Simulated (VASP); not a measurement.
# ZrPt3 (Pm-3m) in VASP: a series of runs

ZrPt3 is run at these levels: r2SCAN; tasks: single point.

Everything below comes from runs of VASP 6.6.1. Logs are shortened: lines on timing, memory, paths and dates and some standing lists are left out, and cuts for length are marked.

## (1) The cell of the first run

The structure is cubic, space group Pm-3m (No. 221). Conventional cell: a = 4.145 Å, b = 4.145 Å, c = 4.145 Å, α = 90.00°, β = 90.00°, γ = 90.00°. Zr (site symmetry m-3m) has 12 Pt at 2.93 Å within 3.9 Å. Within 3.9 Å of Pt (site symmetry 4/mmm) lie 4 Zr at 2.93 Å and 8 Pt at 2.93 Å.

## (2) Single point, r2SCAN (strained)

POSCAR

```
ZrPt3
1.0
    4.1452509000      0.0000000000      0.0000000000
    0.0000000000      4.1452509000      0.0000000000
    0.0000000000      0.0000000000      4.1452509000
Zr Pt
1 3
Direct
    0.0000000000      0.0000000000      0.0000000000
    0.0000000000      0.5000000000      0.5000000000
    0.5000000000      0.0000000000      0.5000000000
    0.5000000000      0.5000000000      0.0000000000
```

INCAR.step1

```
SYSTEM = ZrPt3
ALGO = Normal
EDIFF = 1E-4
ENCUT = 520
GGA = PE
ISMEAR = 0
LASPH = .True.
LCHARG = .False.
LREAL = .False.
LWAVE = .True.
NBANDS = 29
NELM = 100
PREC = Accurate
SIGMA = 0.1
```

INCAR.step2

```
SYSTEM = ZrPt3
ALGO = Normal
EDIFF = 1E-6
ENCUT = 520
ISIF = 2
ISMEAR = 0
ISTART = 1
LASPH = .True.
LCHARG = .False.
LMIXTAU = .True.
LREAL = .False.
LWAVE = .False.
METAGGA = R2SCAN
NBANDS = 29
NELM = 100
PREC = Accurate
SIGMA = 0.1
```

KPOINTS

```
k-points
0
Gamma
  10 10 10
  0 0 0
```

Potentials or basis: VASP PAW PBE potentials, release 64 (Zr_sv, Pt).

On the command line:

```sh
$ cat potpaw_PBE.64/Zr_sv/POTCAR potpaw_PBE.64/Pt/POTCAR > POTCAR
$ cp INCAR.step1 INCAR
$ mpirun -np 1 vasp_std > vasp.out
$ cp INCAR.step2 INCAR
$ mpirun -np 1 vasp_std > vasp.out
```

OUTCAR:

```text
SYSTEM = ZrPt3
   EDIFF = 1E-6
   ENCUT = 520
   ISIF = 2
   ISMEAR = 0
   ISTART = 1
   LASPH = .True.
   LREAL = .False.
   METAGGA = R2SCAN
   NELM = 100
   PREC = Accurate

 ion  position               nearest neighbor table
   1  0.000  0.000  0.000-   2 2.93   3 2.93   4 2.93   2 2.93   3 2.93   2 2.93   4 2.93   2 2.93
                             3 2.93   4 2.93   3 2.93   4 2.93
   2  0.000  0.500  0.500-   1 2.93   3 2.93   4 2.93   1 2.93   4 2.93   1 2.93   3 2.93   1 2.93
                             3 2.93   4 2.93   4 2.93   3 2.93
   3  0.500  0.000  0.500-   1 2.93   2 2.93   4 2.93   1 2.93   4 2.93   2 2.93   4 2.93   4 2.93
                             1 2.93   2 2.93   1 2.93   2 2.93
   4  0.500  0.500  0.000-   1 2.93   2 2.93   3 2.93   2 2.93   3 2.93   1 2.93   3 2.93   3 2.93
                             1 2.93   2 2.93   2 2.93   1 2.93

  LATTYP: Found a simple cubic cell.
 ALAT       =     4.1452509000

  Lattice vectors:

 A1 = (   4.1452509000,   0.0000000000,   0.0000000000)
 A2 = (   0.0000000000,   4.1452509000,   0.0000000000)
 A3 = (   0.0000000000,   0.0000000000,   4.1452509000)

Analysis of symmetry for initial positions (statically):
=====================================================================
 Subroutine PRICEL returns:
 Original cell was already a primitive cell.

 Routine SETGRP: Setting up the symmetry group for a
 simple cubic supercell.

 Subroutine GETGRP returns: Found 48 space group operations
 (whereof 48 operations were pure point group operations)
 out of a pool of 48 trial point group operations.

The static configuration has the point symmetry O_h .

Analysis of symmetry for dynamics (positions and initial velocities):
=====================================================================
 Subroutine PRICEL returns:
 Original cell was already a primitive cell.

 Routine SETGRP: Setting up the symmetry group for a
 simple cubic supercell.

 Subroutine GETGRP returns: Found 48 space group operations
 (whereof 48 operations were pure point group operations)
 out of a pool of 48 trial point group operations.

The dynamic configuration has the point symmetry O_h .

 Subroutine INISYM returns: Found 48 space group operations
 (whereof 48 operations are pure point group operations),
 and found     1 'primitive' translations

----------------------------------------------------------------------------------------

                                     Primitive cell

  volume of cell :      71.2283

  direct lattice vectors                    reciprocal lattice vectors
     4.145250900  0.000000000  0.000000000     0.241239921  0.000000000  0.000000000
     0.000000000  4.145250900  0.000000000     0.000000000  0.241239921  0.000000000
     0.000000000  0.000000000  4.145250900     0.000000000  0.000000000  0.241239921

  length of vectors
     4.145250900  4.145250900  4.145250900     0.241239921  0.241239921  0.241239921

  position of ions in fractional coordinates (direct lattice)
     0.000000000  0.000000000  0.000000000
     0.000000000  0.500000000  0.500000000
     0.500000000  0.000000000  0.500000000
     0.500000000  0.500000000  0.000000000

  ion indices of the primitive-cell ions
   primitive index   ion index
                 1           1
                 2           2
                 3           3
                 4           4

----------------------------------------------------------------------------------------

 KPOINTS: k-points

Automatic generation of k-mesh.
 Grid dimensions read from file:
 generate k-points for:   10   10   10

 Generating k-lattice:

  Cartesian coordinates                     Fractional coordinates (reciprocal lattice)
     0.024123992  0.000000000  0.000000000     0.100000000  0.000000000  0.000000000
     0.000000000  0.024123992  0.000000000     0.000000000  0.100000000  0.000000000
     0.000000000  0.000000000  0.024123992     0.000000000  0.000000000  0.100000000

  Length of vectors
     0.024123992  0.024123992  0.024123992

  Shift w.r.t. Gamma in fractional coordinates (k-lattice)
     0.000000000  0.000000000  0.000000000

 Subroutine IBZKPT returns following result:
 ===========================================

 Found     56 irreducible k-points:

 Following reciprocal coordinates:
            Coordinates               Weight
  0.000000  0.000000  0.000000      1.000000
  0.100000  0.000000  0.000000      6.000000
  0.200000  0.000000  0.000000      6.000000
  0.300000  0.000000  0.000000      6.000000
  0.400000  0.000000  0.000000      6.000000
  0.500000  0.000000  0.000000      3.000000
[... 16 lines left out ...]
  0.200000  0.100000  0.100000     24.000000
  0.300000  0.100000  0.100000     24.000000
 [... further k-points ...]
   k-points           NKPTS =     56   k-points in BZ     NKDIM =     56   number of bands    NBANDS=     29
   number of dos      NEDOS =    301   number of ions     NIONS =      4
   total plane-waves  NPLWV =  32768
   dimension x,y,z NGX =    32 NGY =   32 NGZ =   32
   dimension x,y,z NGXF=    64 NGYF=   64 NGZF=   64
   ions per type =               1   3
   NGX,Y,Z   is equivalent  to a cutoff of  12.83, 12.83, 12.83 a.u.
   NGXF,Y,Z  is equivalent  to a cutoff of  25.67, 25.67, 25.67 a.u.
 SYSTEM =  ZrPt3
   PREC   = accura    normal or accurate (medium, high low for compatibility)
   ISTART =      1    job   : 0-new  1-cont  2-samecut
   ICHARG =      0    charge: 1-file 2-atom 10-const
   ISPIN  =      1    spin polarized calculation?
   LNONCOLLINEAR =      F non collinear calculations
   LSORBIT =      F    spin-orbit coupling
   LASPH  =      T    aspherical Exc in radial PAW
   ENCUT  =  520.0 eV  38.22 Ry    6.18 a.u.   7.71  7.71  7.71*2*pi/ulx,y,z
   NELM   =    100;   NELMIN=  2; NELMDL=  0     # of ELM steps
   EDIFF  = 0.1E-05   stopping-criterion for ELM
   LREAL  =      F    real-space projection
   EDIFFG = 0.1E-04   stopping-criterion for IOM
   NSW    =      0    number of steps for IOM
   IBRION =     -1    ionic relax: 0-MD 1-quasi-New 2-CG
   NFREE  =      0    steps in history (QN), initial steepest desc. (CG)
   ISIF   =      2    stress and relaxation
   ISYM   =      2    0-nonsym 1-usesym 2-fastsym
   POTIM  = 0.5000    time-step for ionic-motion
   TEBEG  =    0.0;   TEEND  =   0.0 temperature during run
   PSTRESS=    0.0 pullay stress
   NELECT =      42.0000    total number of electrons
   NUPDOWN=      -1.0000    fix difference up-down
   EMIN   =  10.00;   EMAX   =-10.00  energy-range for DOS
   EFERMI =   0.00;   METHOD = LEGACY
   ISMEAR =     0;   SIGMA  =   0.10  broadening in eV -4-tet -1-fermi 0-gaus
   EFERMI_NEDOS =   21; number of points for ismear=-14 and -15
   IALGO  =     38    algorithm
   IMIX   =      4    mixing-type and parameters
     AMIX     =   0.40;   BMIX     =  1.00
     AMIX_MAG =   1.60;   BMIX_MAG =  1.00
  volume/ion in A,a.u.               =      17.81       120.17
  Fermi-wavevector in a.u.,A,eV,Ry     =   1.372799  2.594215 25.641246  1.884578
  Thomas-Fermi vector in A             =   2.498374
   LORBIT       =      0    0 simple, 1 ext, 2 COOP (PROOUT), +10 PAW based schemes
   METAGGA = R2SCAN    functional components
   LHFCALC =     F    Hartree Fock is set to
   AEXX    =    0.0000 exact exchange contribution
   IVDW    =     0    specifies the selected vdW correction
   LEPSILON=     F    determine dielectric tensor
   LRPA    =     F    only Hartree local field effects (RPA)
 non-spin polarized calculation
 Gauss-broadening in eV      SIGMA  =   0.10
  energy-cutoff  :      520.00
  volume of cell :       71.23
 maximum number of plane-waves:      1936
 NGX is ok and might be reduce to    32
   NGX = 15   NGY = 15   NGZ = 15

 number of electron      41.9999996 magnetization

 Free energy of the ion-electron system (eV)
  ---------------------------------------------------
  ext. energy  EPLUGINS =         0.00000000
  ---------------------------------------------------
  free energy    TOTEN  =      -181.35770814 eV

  energy without entropy =     -181.35508560  energy(sigma->0) =     -181.35639687

 E-fermi :  10.4581     XC(G=0): -13.5139

 val. band max:       10.4099935804   @ k =   0.5000   0.0000   0.0000
 cond. band min:      10.5032662153   @ k =   0.5000   0.1000   0.0000
 fundamental gap:      0.0932726350
 Fermi energy:        10.4580697547

 k-point     1 :       0.0000    0.0000    0.0000
  band No.  band energies     occupation
      1     -41.7400      2.00000
      2     -18.9921      2.00000
      3     -18.9921      2.00000
      4     -18.9921      2.00000
      5       0.8354      2.00000
      6       3.6102      2.00000
[... 21 lines left out ...]
     28      13.6752      0.00000
     29      18.1635      0.00000

 k-point     2 :       0.1000    0.0000    0.0000
  band No.  band energies     occupation
      1     -41.7397      2.00000
      2     -18.9979      2.00000
      3     -18.9927      2.00000
      4     -18.9927      2.00000
      5       0.9610      2.00000
      6       3.6681      2.00000
[... 21 lines left out ...]
     28      13.9441      0.00000
     29      17.4139      0.00000

 k-point     3 :       0.2000    0.0000    0.0000
  band No.  band energies     occupation
      1     -41.7390      2.00000
      2     -19.0130      2.00000
      3     -18.9944      2.00000
      4     -18.9944      2.00000
      5       1.3287      2.00000
      6       3.8135      2.00000
[... 21 lines left out ...]
     28      14.7547      0.00000
     29      16.4387      0.00000

 k-point     4 :       0.3000    0.0000    0.0000
  band No.  band energies     occupation
      1     -41.7381      2.00000
      2     -19.0316      2.00000
      3     -18.9965      2.00000
      4     -18.9965      2.00000
      5       1.9061      2.00000
      6       3.9570      2.00000
[... 597 lines left out ...]
     28      14.4900      0.00000
     29      17.7541      0.00000

 k-point    23 :       0.2000    0.1000    0.1000
  band No.  band energies     occupation
      1     -41.7386      2.00000
      2     -19.0142      2.00000
      3     -19.0004      2.00000
      4     -18.9981      2.00000
      5       1.5559      2.00000
      6       3.9726      2.00000
[... 21 lines left out ...]
     28      14.9830      0.00000
     29      16.8319      0.00000

 k-point    24 :       0.3000    0.1000    0.1000
  band No.  band energies     occupation
      1     -41.7378      2.00000
      2     -19.0308      2.00000
      3     -19.0025      2.00000
      4     -18.9996      2.00000
      5       2.1083      2.00000
      6       4.1150      2.00000
[... 21 lines left out ...]
     28      15.7253      0.00000
     29      16.4110      0.00000

 [... further k-points ...]

------------------------ aborting loop because EDIFF is reached ----------------------------------------

  FORCE on cell =-STRESS in cart. coord.  units (eV):
  Direction    XX          YY          ZZ          XY          YZ          ZX
  --------------------------------------------------------------------------------------
  -------------------------------------------------------------------------------------
  Total       -7.6925981     -7.6925981     -7.6925981     -0.0000000      0.0000000     -0.0000000
  in kB     -173.0338856   -173.0338856   -173.0338856     -0.0000000      0.0000000     -0.0000000
  external PRESSURE =    -173.0338856 kB  Pullay stress =       0.0000000 kB

 VOLUME and BASIS-vectors are now :
 -----------------------------------------------------------------------------
  energy-cutoff  :      520.00
  volume of cell :       71.23
      direct lattice vectors                 reciprocal lattice vectors
     4.145250900  0.000000000  0.000000000     0.241239921  0.000000000  0.000000000
     0.000000000  4.145250900  0.000000000     0.000000000  0.241239921  0.000000000
     0.000000000  0.000000000  4.145250900     0.000000000  0.000000000  0.241239921

 POSITION                                       TOTAL-FORCE (eV/Angst)
 -----------------------------------------------------------------------------------
      0.00000      0.00000      0.00000         0.000000      0.000000      0.000000
      0.00000      2.07263      2.07263         0.000000      0.000000      0.000000
      2.07263      0.00000      2.07263         0.000000      0.000000      0.000000
      2.07263      2.07263      0.00000         0.000000      0.000000      0.000000
 -----------------------------------------------------------------------------------
    total drift:                                0.000000     -0.000000     -0.000000

  FREE ENERGIE OF THE ION-ELECTRON SYSTEM (eV)
  ---------------------------------------------------
  free  energy   TOTEN  =      -181.3577081359 eV

  energy  without entropy=     -181.3550855996  energy(sigma->0) =     -181.35639687
```

It took 3.2 min on 1 thread of Intel Xeon Platinum 8259CL at 2.50GHz (Skylake/Cascade Lake), shared host; peak memory 0.25 GiB.

Results:

- Free energy: -181.3577 eV
- Pressure: -17.3 GPa
- Band gap on the k mesh: zero (bands 21 and 22 overlap by 1.90 eV)

Caveat: the cell differs from its parent crystal (strained); the cell stands under tension; the PAW data sets were made with another functional, which shifts forces and pressure a little; spin-orbit coupling is left out, which moves the levels of the heavy elements.

## (3) Single point, r2SCAN (strained)

POSCAR

```
ZrPt3
1.0
    3.9066888000      0.0000000000      0.0000000000
    0.0000000000      3.9066888000      0.0000000000
    0.0000000000      0.0000000000      3.9066888000
Zr Pt
1 3
Direct
    0.0000000000      0.0000000000      0.0000000000
    0.0000000000      0.5000000000      0.5000000000
    0.5000000000      0.0000000000      0.5000000000
    0.5000000000      0.5000000000      0.0000000000
```

INCAR.step1

```
SYSTEM = ZrPt3
PREC = Accurate ; ENCUT = 520
ISMEAR = 0 ; SIGMA = 0.1
LREAL = .False. ; LASPH = .True.
NELM = 100 ; NBANDS = 29
GGA = PE ; ALGO = Normal
EDIFF = 1E-4 ; LWAVE = .True.
LCHARG = .False.
```

INCAR.step2

```
SYSTEM = ZrPt3
PREC = Accurate ; ENCUT = 520
EDIFF = 1E-6 ; ISMEAR = 0
SIGMA = 0.1 ; LREAL = .False.
LASPH = .True. ; NELM = 100
ALGO = Normal ; ISIF = 2
LWAVE = .False. ; LCHARG = .True.
METAGGA = R2SCAN ; LMIXTAU = .True.
LELF = .True. ; LVHAR = .True.
NBANDS = 29 ; ISTART = 1
```

KPOINTS

```
regular mesh
0
Gamma
  10 10 10
  0 0 0
```

Potentials or basis: VASP PAW PBE potentials, release 64 (Zr_sv, Pt).

On the command line:

```sh
$ cat potpaw_PBE.64/Zr_sv/POTCAR potpaw_PBE.64/Pt/POTCAR > POTCAR
$ cp INCAR.step1 INCAR
$ mpirun -np 1 vasp_std > vasp.out
$ cp INCAR.step2 INCAR
$ mpirun -np 1 vasp_std > vasp.out
```

Wall time 4.8 min (1 thread of Intel Xeon Platinum 8259CL at 2.50GHz (Skylake/Cascade Lake), shared host); peak memory 0.23 GiB.

It converged, with:

| Item | Value |
| --- | --- |
| Free energy | -181.2882 eV |
| Pressure | 26.8 GPa |
| Band gap on the k mesh | zero (bands 21 and 22 overlap by 2.05 eV) |

Levels at points of the mesh, in eV from the Fermi level:
```csv
k point,band 18,band 19,band 20,band 21,band 22,band 23,band 24,band 25
"(0.00, 0.00, 0.00)",-0.64,-0.64,-0.64,1.45,1.45,1.45,2.37,2.37
"(0.50, 0.00, 0.00)",-3.56,-3.56,-2.22,-0.64,-0.17,-0.17,1.35,1.50
"(0.50, 0.50, 0.00)",-4.01,-3.51,-3.40,-3.04,0.67,0.67,1.01,1.01
"(0.50, 0.50, 0.50)",-1.20,-1.20,-1.20,-0.59,-0.59,-0.59,1.53,1.53
```

Caveat: the cell differs from its parent crystal (strained); the cell stands under pressure; the PAW data sets were made with another functional, which shifts forces and pressure a little; spin-orbit coupling is left out, which moves the levels of the heavy elements.

The gap in the log of VASP goes by the Fermi energy; the results here count the filled bands.